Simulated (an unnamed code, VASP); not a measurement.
# ZrO2 (Cubic zirconia) in two plane-wave programs, part 2 of 2

One calculation is typed for both programs; each brings its own data sets. How far apart do they land? The cell is taken from a series of runs on this material, whose earlier steps may have relaxed, scaled, displaced or heated it; both programs get it as it stands.

VASP 6.6.1 and the unnamed code.

So far: Set-up; VASP: zone-centre phonons, LDA.

## Step 2: VASP: zone-centre phonons, LDA (continued)

Level of this step: LDA; plane waves and PAW (O, Zr_sv) (VASP).

Numbers of over 12 decimals in the logs are rounded to 6 here.

From OUTCAR (step 2):

```text
ion  position               nearest neighbor table
   1  0.250  0.250  0.250-   3 2.19   3 2.19   3 2.19   3 2.19
   2  0.750  0.750  0.750-   3 2.19   3 2.19   3 2.19   3 2.19
   3  0.000  0.000  0.000-   2 2.19   2 2.19   2 2.19   1 2.19   2 2.19   1 2.19   1 2.19   1 2.19

  LATTYP: Found a body centered tetragonal cell.
 ALAT       =     3.5897962083
 C/A-ratio  =     1.3946689362

 Subroutine GETGRP returns: Found 16 space group operations
 (whereof 16 operations were pure point group operations)

The static configuration has the point symmetry D_4h.

 Found     59 irreducible k-points:

   k-points           NKPTS =     59   k-points in BZ     NKDIM =     59   number of bands    NBANDS=     18

   dimension x,y,z NGX =    28 NGY =   28 NGZ =   30
   dimension x,y,z NGXF=    56 NGYF=   56 NGZF=   60

   ENCUT  =  600.0 eV  44.10 Ry    6.64 a.u.   7.12  7.12  7.17*2*pi/ulx,y,z

   NELECT =      24.0000    total number of electrons

 k-points in reciprocal lattice and weights: Automatic mesh
   0.00000000  0.00000000  0.00000000       0.002
   0.12500000  0.00000000  0.00000000       0.016
   0.25000000  0.00000000  0.00000000       0.016
   0.37500000  0.00000000  0.00000000       0.016
   0.50000000  0.00000000  0.00000000       0.008
   0.12500000  0.12500000  0.00000000       0.004
   0.25000000  0.12500000  0.00000000       0.016
   0.37500000  0.12500000  0.00000000       0.016
   0.50000000  0.12500000  0.00000000       0.016
[...]
-0.37500000  0.12500000  0.50000000       0.008
  -0.25000000  0.25000000  0.50000000       0.004

 average (electrostatic) potential at core
       1 -67.4436       2 -67.4436       3 -75.3248

  Total       -1.1525583     -1.1525583      0.1039163      0.0000000      0.0000000      0.0000000
  in kB      -57.2430751    -57.2430751      5.1611193      0.0000000      0.0000000      0.0000000
  external PRESSURE =     -36.4416769 kB  Pullay stress =       0.0000000 kB

  energy-cutoff  :      600.00
  volume of cell :       32.26
      direct lattice vectors                 reciprocal lattice vectors
     0.000000000  2.538369242  2.503288630    -0.196976859  0.196976859  0.199737255
     2.538369242  0.000000000  2.503288630     0.196976859 -0.196976859  0.199737255
     2.538369242  2.538369242  0.000000000     0.196976859  0.196976859 -0.199737255

 POSITION                                       TOTAL-FORCE (eV/Angst)
 -----------------------------------------------------------------------------------
      1.26918      1.26918      1.25164         0.000000      0.000000     -0.000000
      3.80755      3.80755      3.75493        -0.000000     -0.000000     -0.000000
      0.00000      0.00000      0.00000        -0.000000      0.000000      0.000000
 -----------------------------------------------------------------------------------
    total drift:                                0.000000      0.000000      0.000000

 MACROSCOPIC STATIC DIELECTRIC TENSOR (including local field effects in DFT)
 ------------------------------------------------------
           5.865398     0.000000    -0.000000
           0.000000     5.865398    -0.000000
          -0.000000     0.000000     5.770906
 ------------------------------------------------------

 PIEZOELECTRIC TENSOR (including local field effects)  for field in x, y, z        (C/m^2)
          XX          YY          ZZ          XY          YZ          ZX
  --------------------------------------------------------------------------------
  x     0.00000     0.00000     0.00000     0.00000     0.00000     0.00000
  y     0.00000     0.00000     0.00000     0.00000     0.00000     0.00000
  z     0.00000     0.00000     0.00000     0.00000     0.00000     0.00000

 BORN EFFECTIVE CHARGES (including local field effects) (in |e|, cummulative output)
 ---------------------------------------------------------------------------------
 ion    1
    1    -2.88431     0.00000     0.00000
    2     0.00000    -2.88431     0.00000
    3     0.00000     0.00000    -2.83959
 ion    2
    1    -2.88431     0.00000     0.00000
    2     0.00000    -2.88431     0.00000
    3     0.00000     0.00000    -2.83959
 ion    3
    1     5.76862     0.00000     0.00000
    2     0.00000     5.76862     0.00000
    3     0.00000     0.00000     5.67918

 Eigenvectors and eigenvalues of the dynamical matrix
 ----------------------------------------------------

   1 f  =   17.523560 THz   110.103773 2PiTHz  584.523037 cm-1    72.471587 meV
             X         Y         Z           dx          dy          dz
      1.269185  1.269185  1.251644     0.000000   -0.000000    0.707107
      3.807554  3.807554  3.754933    -0.000000    0.000000   -0.707107
      0.000000  0.000000  0.000000     0.000000    0.000000    0.000000

   2 f  =   16.827592 THz   105.730879 2PiTHz  561.308051 cm-1    69.593297 meV
             X         Y         Z           dx          dy          dz
      1.269185  1.269185  1.251644     0.000000   -0.707107   -0.000000
      3.807554  3.807554  3.754933    -0.000000    0.707107    0.000000
      0.000000  0.000000  0.000000     0.000000    0.000000    0.000000

   3 f  =   16.827592 THz   105.730879 2PiTHz  561.308051 cm-1    69.593297 meV
             X         Y         Z           dx          dy          dz
      1.269185  1.269185  1.251644    -0.707107   -0.000000    0.000000
      3.807554  3.807554  3.754933     0.707107   -0.000000   -0.000000
      0.000000  0.000000  0.000000     0.000000   -0.000000    0.000000

   4 f  =    7.533513 THz    47.334461 2PiTHz  251.290957 cm-1    31.156094 meV
             X         Y         Z           dx          dy          dz
      1.269185  1.269185  1.251644     0.000000    0.000000    0.607795
      3.807554  3.807554  3.754933     0.000000    0.000000    0.607795
      0.000000  0.000000  0.000000     0.000000    0.000000   -0.511049

   5 f  =    7.508094 THz    47.174748 2PiTHz  250.443069 cm-1    31.050969 meV
             X         Y         Z           dx          dy          dz
      1.269185  1.269185  1.251644     0.000000    0.608331   -0.000000
      3.807554  3.807554  3.754933     0.000000    0.608331   -0.000000
      0.000000  0.000000  0.000000     0.000000   -0.509772    0.000000

   6 f  =    7.508094 THz    47.174748 2PiTHz  250.443069 cm-1    31.050969 meV
             X         Y         Z           dx          dy          dz
      1.269185  1.269185  1.251644     0.608331    0.000000    0.000000
      3.807554  3.807554  3.754933     0.608331    0.000000    0.000000
      0.000000  0.000000  0.000000    -0.509772    0.000000    0.000000

   7 f/i=    0.001525 THz     0.009580 2PiTHz    0.050856 cm-1     0.006305 meV
             X         Y         Z           dx          dy          dz
      1.269185  1.269185  1.251644    -0.000000    0.360463    0.000000
      3.807554  3.807554  3.754933    -0.000000    0.360463    0.000000
      0.000000  0.000000  0.000000     0.000000    0.860309    0.000000

   8 f/i=    0.001525 THz     0.009580 2PiTHz    0.050856 cm-1     0.006305 meV
             X         Y         Z           dx          dy          dz
      1.269185  1.269185  1.251644    -0.360463    0.000000    0.000000
      3.807554  3.807554  3.754933    -0.360463    0.000000    0.000000
      0.000000  0.000000  0.000000    -0.860309    0.000000    0.000000

   9 f/i=    0.012717 THz     0.079901 2PiTHz    0.424180 cm-1     0.052592 meV
             X         Y         Z           dx          dy          dz
      1.269185  1.269185  1.251644     0.000000    0.000000   -0.361366
      3.807554  3.807554  3.754933     0.000000    0.000000   -0.361366
      0.000000  0.000000  0.000000     0.000000    0.000000   -0.859551

 MACROSCOPIC STATIC DIELECTRIC TENSOR IONIC CONTRIBUTION
 ------------------------------------------------------
          34.148652     0.000000    -0.000000
           0.000000    34.148652     0.000000
          -0.000000     0.000000    32.784560
 ------------------------------------------------------

 ELASTIC MODULI CONTR FROM IONIC RELAXATION (kBar)
 Direction    XX          YY          ZZ          XY          YZ          ZX
 --------------------------------------------------------------------------------
 XX           0.0000      0.0000      0.0000      0.0000      0.0000      0.0000
 YY           0.0000      0.0000      0.0000      0.0000      0.0000      0.0000
 ZZ           0.0000      0.0000      0.0000      0.0000      0.0000      0.0000
 XY           0.0000      0.0000      0.0000   -277.7436      0.0000      0.0000
 YZ           0.0000      0.0000      0.0000      0.0000   -281.7471     -0.0000
 ZX           0.0000      0.0000      0.0000      0.0000     -0.0000   -266.7669
 --------------------------------------------------------------------------------

 PIEZOELECTRIC TENSOR IONIC CONTR  for field in x, y, z        (C/m^2)
          XX          YY          ZZ          XY          YZ          ZX
  --------------------------------------------------------------------------------
  x     0.00000     0.00000     0.00000     0.00000     0.00000     0.00000
  y     0.00000     0.00000     0.00000     0.00000    -0.00000     0.00000
  z     0.00000     0.00000     0.00000     0.00000     0.00000    -0.00000
```

Energies printed during the response cycles are not total energies of the cell.

## Step 3: unnamed code: zone-centre phonons, LDA

The unnamed code runs on its PAW soft_1 files.

The same cell, functional (in two slightly different forms) and mesh now go to the unnamed code, which takes its cutoff from its data sets.

The input, input.yaml:

```yaml
crystal:
  lattice:
    - [0.0, 2.538369242, 2.5032886296]
    - [2.538369242, 0.0, 2.5032886296]
    - [2.538369242, 2.538369242, 0.0]
  atoms:
    - { symbol: O, position: [0.25, 0.25, 0.25] }
    - { symbol: O, position: [0.75, 0.75, 0.75] }
    - { symbol: Zr, position: [0.0, 0.0, 0.0] }
kpoints:
  mp_grid: { grid: [8, 8, 8] }
hamiltonian:
  xc: lda
  pseudopotentials: { kind: paw, paw: { folder: soft_1 }, xc_functional: pbe }
scf:
  occupations: { method: fixed }
output:
  eigenvalues: true
phonons:
  method: dfpt
  dielectric: true
  rigid_motions: translations
```

Run with:

```sh
> dft run input.yaml --threads 4 --pin off --max-ram 10240MiB --backend cpu --events-out ev --progress --plain --runs-dir out
```

What it wrote:

```text
Engine: dft, x86_64-unknown-linux-gnu
Pseudopotentials: kind: paw
Pseudopotential: O, paw, valence charge 6, recommended cutoff 420 eV (normal), soft_1/O.paw
Pseudopotential: Zr, paw, valence charge 12, recommended cutoff 420 eV (normal), soft_1/Zr.paw
Functional definition: SPW92
  exchange = slater_x
  correlation = pw_c
Crystal: 3 atoms, lattice volume = 32.259 Å³
Basis set: ecut = 420 eV, 609 PW (Γ), exchange–correlation on 48×48×48 points (8 copies of the dense FFT grid, shifted against one another)
Bands: 16, of which v1, the nominal top of the filled ones, is band 12 counted from 1 (11 counted from 0)
Symmetry: 16 space group operations
k-points: 260 of 512 (irreducible under 1 space group operation, time reversal used)
Non-local potential: O, projectors of the file, l = 0: 2, l = 1: 2, l = 2: 1
Non-local potential: Zr, projectors of the file, l = 0: 3, l = 1: 2, l = 2: 2, l = 3: 1
PAW form: soft (Blöchl's): semilocal exchange-correlation on the pseudo side does not see the compensation charge
PAW frozen core: O, regenerated for the run's functional, and the local potential with it (the file was generated under x = pbe(κ = 0.804, μ = 0.219515), c = pbe(β = 0.066725))
PAW frozen core: Zr, regenerated for the run's functional, and the local potential with it (the file was generated under x = pbe(κ = 0.804, μ = 0.219515), c = pbe(β = 0.066725))
PAW one-centre angular grid: O, 110 points (default); XC on 64 Gauss nodes
PAW one-centre angular grid: Zr, 590 points (default); XC on 64 Gauss nodes
Initial density: superposition of atomic densities (chi_scale 0.1, normalization cell, long waves kept (reshape's long-wave potential 0.00 eV rms))
Initial wavefunctions: pseudopotential atomic-orbital guess
Functional: x = slater, c = lda
SCF iter   1: F=—  HF=-5193.723556 eV  |F-HF|=—  |Δ(HF+E_count)|=         —  Δρ=5.45e-2  dr2=8.82e-1  ethr=3.10e-3  ⟨swp⟩=4.0  Hψ=18394  notcnv=0  defer=520
preconditioner: auto → none  [insulator: Δε(μ)=3.508 eV  Ē_g=17.476 eV  n_scr=14 (ndim 8)  ℏωp=30.7 eV  f_vac=0.000  ε∞_Penn≈4.1]
SCF iter   2: F=—  HF=-5193.590006 eV  |F-HF|=—  |Δ(HF+E_count)|=   1.34e-1  Δρ=3.51e-2  dr2=2.09e-1  ethr=3.10e-3  ⟨swp⟩=2.9  Hψ=8676  notcnv=0  defer=520
SCF iter   3: F=—  HF=-5193.584262 eV  |F-HF|=—  |Δ(HF+E_count)|=   5.74e-3  Δρ=1.70e-2  dr2=1.05e-1  ethr=8.72e-4  ⟨swp⟩=2.0  Hψ=6645  notcnv=0  defer=520
SCF iter   4: F=—  HF=-5193.566260 eV  |F-HF|=—  |Δ(HF+E_count)|=   1.80e-2  Δρ=2.46e-3  dr2=8.90e-4  ethr=4.39e-4  ⟨swp⟩=2.0  Hψ=6305  notcnv=0  defer=520
SCF iter   5: F=—  HF=-5193.566666 eV  |F-HF|=—  |Δ(HF+E_count)|=   4.05e-4  Δρ=3.11e-4  dr2=1.21e-5  ethr=3.71e-6  ⟨swp⟩=2.0  Hψ=8011  notcnv=0  defer=520
SCF iter   6: F=—  HF=-5193.566671 eV  |F-HF|=—  |Δ(HF+E_count)|=   4.99e-6  Δρ=7.78e-5  dr2=2.63e-6  ethr=5.05e-8  ⟨swp⟩=2.0  Hψ=7043  notcnv=0  defer=51
SCF iter   7: F=—  HF=-5193.566670 eV  |F-HF|=—  |Δ(HF+E_count)|=   5.05e-7  Δρ=1.56e-5  dr2=1.04e-7  ethr=1.10e-8  ⟨swp⟩=2.9  Hψ=7416  notcnv=0  defer=9
SCF iter   8: F=—  HF=-5193.566670 eV  |F-HF|=—  |Δ(HF+E_count)|=   2.92e-8  Δρ=1.59e-6  dr2=1.04e-9  ethr=4.34e-10  ⟨swp⟩=2.9  Hψ=7847  notcnv=0  defer=9
SCF iter   9: F=-5193.566670 eV  HF=-5193.566670 eV  |F-HF|=2.73e-12  |Δ(HF+E_count)|=  3.12e-10  Δρ=1.12e-7  dr2=4.62e-12  ethr=1.00e-12  ⟨swp⟩=8.3  Hψ=24144  notcnv=0
SCF 1 converged in 9 iterations: F = -5193.566670 eV  dr2 = 4.62e-12
  greatest PAW one-centre occupation: 0.994 electrons in one spin orbital (limit 2), on the Zr atom at site 2 (counted from 0), in its partial waves of l = 0
NSCF: frozen V_eff on 3 k-points
DFPT response loops at Γ: preconditioner auto → none (the input reference at scf.mixing.eps_inf says where Resta's filter doesn't serve); β = 0.50; Broyden in place of MSR1
SCF converged after 9 iterations
Free energy (F): -5193.566670 eV
Harris-Foulkes:  -5193.566670 eV  (|F-HF|=2.73e-12)
Internal energy: -5193.566670 eV  (E = F + TS)
E sigma→0 (E₀):  -5193.566670 eV
Fermi energy:    12.198123 eV
--- Per-component energies (eV) ---
  E_band       = -60.258874
  E_kinetic    = 654.904403
  E_local      = -1098.462580  (includes V_loc(G=0)·N_el)
  E_nonlocal   = 184.310688
  E_hartree    = 375.495802
  E_xc         = -296.790848
  E_vxc        = -366.663083  (∫ρ·V_xc dr)
  E_paw        = -3161.688061  (= ΣΔE_a)
  E_vpaw       = -185.341517  (= ΣTr[D̂ρ^β])
  E_aug_tail   = 0.001598  (compensation charges beyond the density's cutoff)
  E_ewald      = -1851.901914
  E_core_change = 0.564243  (= ΣΔE_core)
  E_smearing   = -0.000000  (= −TS)
  E_closure    = 0.000000  (closes the sum)
  Σ components = -5193.566670   (vs F -5193.566670, Δ=0.00e0)
--- Band table (eV; the first three rows and the last of 260) ---
  k-point 0: bands = [... 8 lower, 6.6939, 11.4841, 11.4841, 11.6668, 15.3334, 15.4643, 18.6304, 21.7488]
  k-point 1: bands = [... 8 lower, 7.1326, 11.1335, 11.1920, 11.3403, 15.6528, 15.7632, 19.0988, 21.1911]
  k-point 2: bands = [... 8 lower, 8.1667, 10.4147, 10.7015, 10.7904, 16.1231, 16.1719, 18.9749, 21.0517]
  k-point 259: bands = [... 8 lower, 9.4867, 9.5628, 10.4173, 10.4240, 16.0562, 16.1108, 18.4128, 20.7890]
--- Phonons (Γ-DFPT): 4 representative perturbations + reference, on 260 of 512 k-points (Σ response iterations 12) ---
  k mesh reduced under 1 symmetry operation, with k and −k counted as one. Each operation leaves every solved perturbation unchanged. A smaller set is not considered because the run solves the response to a homogeneous field
  ASR residual: 9.677e-5 → 0.000e0 eV/Å²; symmetrization residual: 4.952e-6 eV/Å²
  ASR residual per site (eV/Å²): 3.51e-5 3.51e-5 9.68e-5
  Γ frequencies (cm⁻¹): 0.00 0.00 0.00 243.59 243.59 244.73 558.38 558.38 581.72
  ε∞ (high-frequency dielectric tensor):
        5.851768     0.000000     0.000000
        0.000000     5.851768    -0.000000
        0.000000     0.000000     5.757961
  ε⁰ (static dielectric tensor: ions relaxed, cell fixed):
       41.980021     0.000000     0.000000
        0.000000    41.980021     0.000000
        0.000000     0.000000    40.443309
  ε⁰ − ε∞ (ionic part):
       36.128253     0.000000     0.000000
        0.000000    36.128253     0.000000
        0.000000     0.000000    34.685348
  softest optical mode at Γ: 243.59 cm⁻¹; the repairs (sum rule, projections) moved no ω² at Γ by more than (1.16 cm⁻¹)²
  Born effective charges Z* (e; rows j = field, columns β = displacement):
    site 0:
        -2.88498    0.00000    0.00000
         0.00000   -2.88498    0.00000
        -0.00000    0.00000   -2.83993
    site 1:
        -2.88498    0.00000    0.00000
         0.00000   -2.88498   -0.00000
         0.00000    0.00000   -2.83993
    site 2:
         5.76996    0.00000    0.00000
         0.00000    5.76996    0.00000
        -0.00000   -0.00000    5.67986
  Z* charge neutrality: 1.765e-6 e pre-enforcement
  k-mesh period / interband length: 28.5 Å / 1.38 Å = 20.68 at k = (0.0000, 0.0000, 0.0000), direct gap 3.667 eV — 14 or more, which is no proof of convergence
  optical modes at Γ without the LO–TO term, one row a degenerate level:
      ω (cm⁻¹)  modes    IR ((D/Å)²/amu)
        243.59      2            64.8481
        244.73      1            31.4193
        558.38      2             0.0000
        581.72      1             0.0000
  optical modes at Γ + LO–TO along q̂ = [1.0000, 0.0000, 0.0000]:
      ω (cm⁻¹)  modes    IR ((D/Å)²/amu)
        243.59      1            32.4240
        244.73      1            31.4193
[...]
optical modes at Γ + LO–TO along q̂ = [0.0000, 1.0000, 0.0000]:
      ω (cm⁻¹)  modes    IR ((D/Å)²/amu)
[...]
244.73      1            31.4193
        558.38      2             0.0000
        581.72      1             0.0000
        652.44      1            32.4240
  optical modes at Γ + LO–TO along q̂ = [0.0000, 0.0000, 1.0000]:
      ω (cm⁻¹)  modes    IR ((D/Å)²/amu)
        243.59      2            64.8481
        558.38      2             0.0000
        581.72      1             0.0000
        648.59      1            31.4193
```

The job ended after 81 s (4 threads of Intel Xeon at 2.50GHz (Skylake/Cascade Lake), shared host; peak memory 0.77 GiB).

## Step 4: Comparison

Known differences besides the potentials themselves: the two LDA forms differ slightly; fixed occupations in the unnamed code, narrow Gaussian smearing in VASP; the cutoff is 420 eV in the unnamed code and 600 eV in VASP; VASP's log shows a relativistic correction to its local exchange, the unnamed code's none. Total energies have different zeros and are not compared.

The two programs side by side:

| quantity | unnamed code | VASP | difference |
| --- | --- | --- | --- |
| ε∞ xx | 5.85 | 5.87 | -0.23 % |
| ε∞ yy | 5.85 | 5.87 | -0.23 % |
| ε∞ zz | 5.76 | 5.77 | -0.22 % |
| Born charge of O1 (mean of the diagonal) (e) | -2.87 | -2.87 | 0.00 |
| Born charge of Zr3 (mean of the diagonal) (e) | 5.74 | 5.74 | 0.00 |
| optical mode 1 to 2 (cm⁻¹) | 243.6 | 250.4 | -2.74 % |
| optical mode 3 (cm⁻¹) | 244.7 | 251.3 | -2.61 % |
| optical mode 4 to 5 (cm⁻¹) | 558.4 | 561.3 | -0.52 % |
| optical mode 6 (cm⁻¹) | 581.7 | 584.5 | -0.48 % |

Modes are paired by rising frequency, not by their patterns, so a pair may set unlike modes beside each other; they are those without the splitting of longitudinal modes.

## Step 5: Outcome

```
r.m.s. difference of the optical zone-centre modes, each program's sorted by frequency (zone-centre phonons, LDA) : 5.2 cm⁻¹
difference in optical mode 1 to 2 (zone-centre phonons, LDA)                                                      : -2.7 %
```

The r.m.s. difference of the optical zone-centre modes, each program's sorted by frequency is 5.2 cm⁻¹ (zone-centre phonons, LDA). Among the rows given in per cent, the largest difference of the zone-centre phonons, LDA pair is in optical mode 1 to 2, -2.7 %. Such differences can come from data sets, numerical settings and the points named under the comparisons, not from the functional's error against experiment.

[Lines on the potential files, build, host, timing and source positions are cut from VASP's logs without a mark.]

[Logs are printed without paths, hosts, clocks, repeated set-up lines and the standing remarks that a program may print on its own settings, such as how far it seeks lower states.]

[Hosts, paths, dates, database ids (printed as entryN), source tags and the programs' standing remarks are cut or masked in the printed files.]

[VASP runs that did not converge can be left out without a line of their own.]
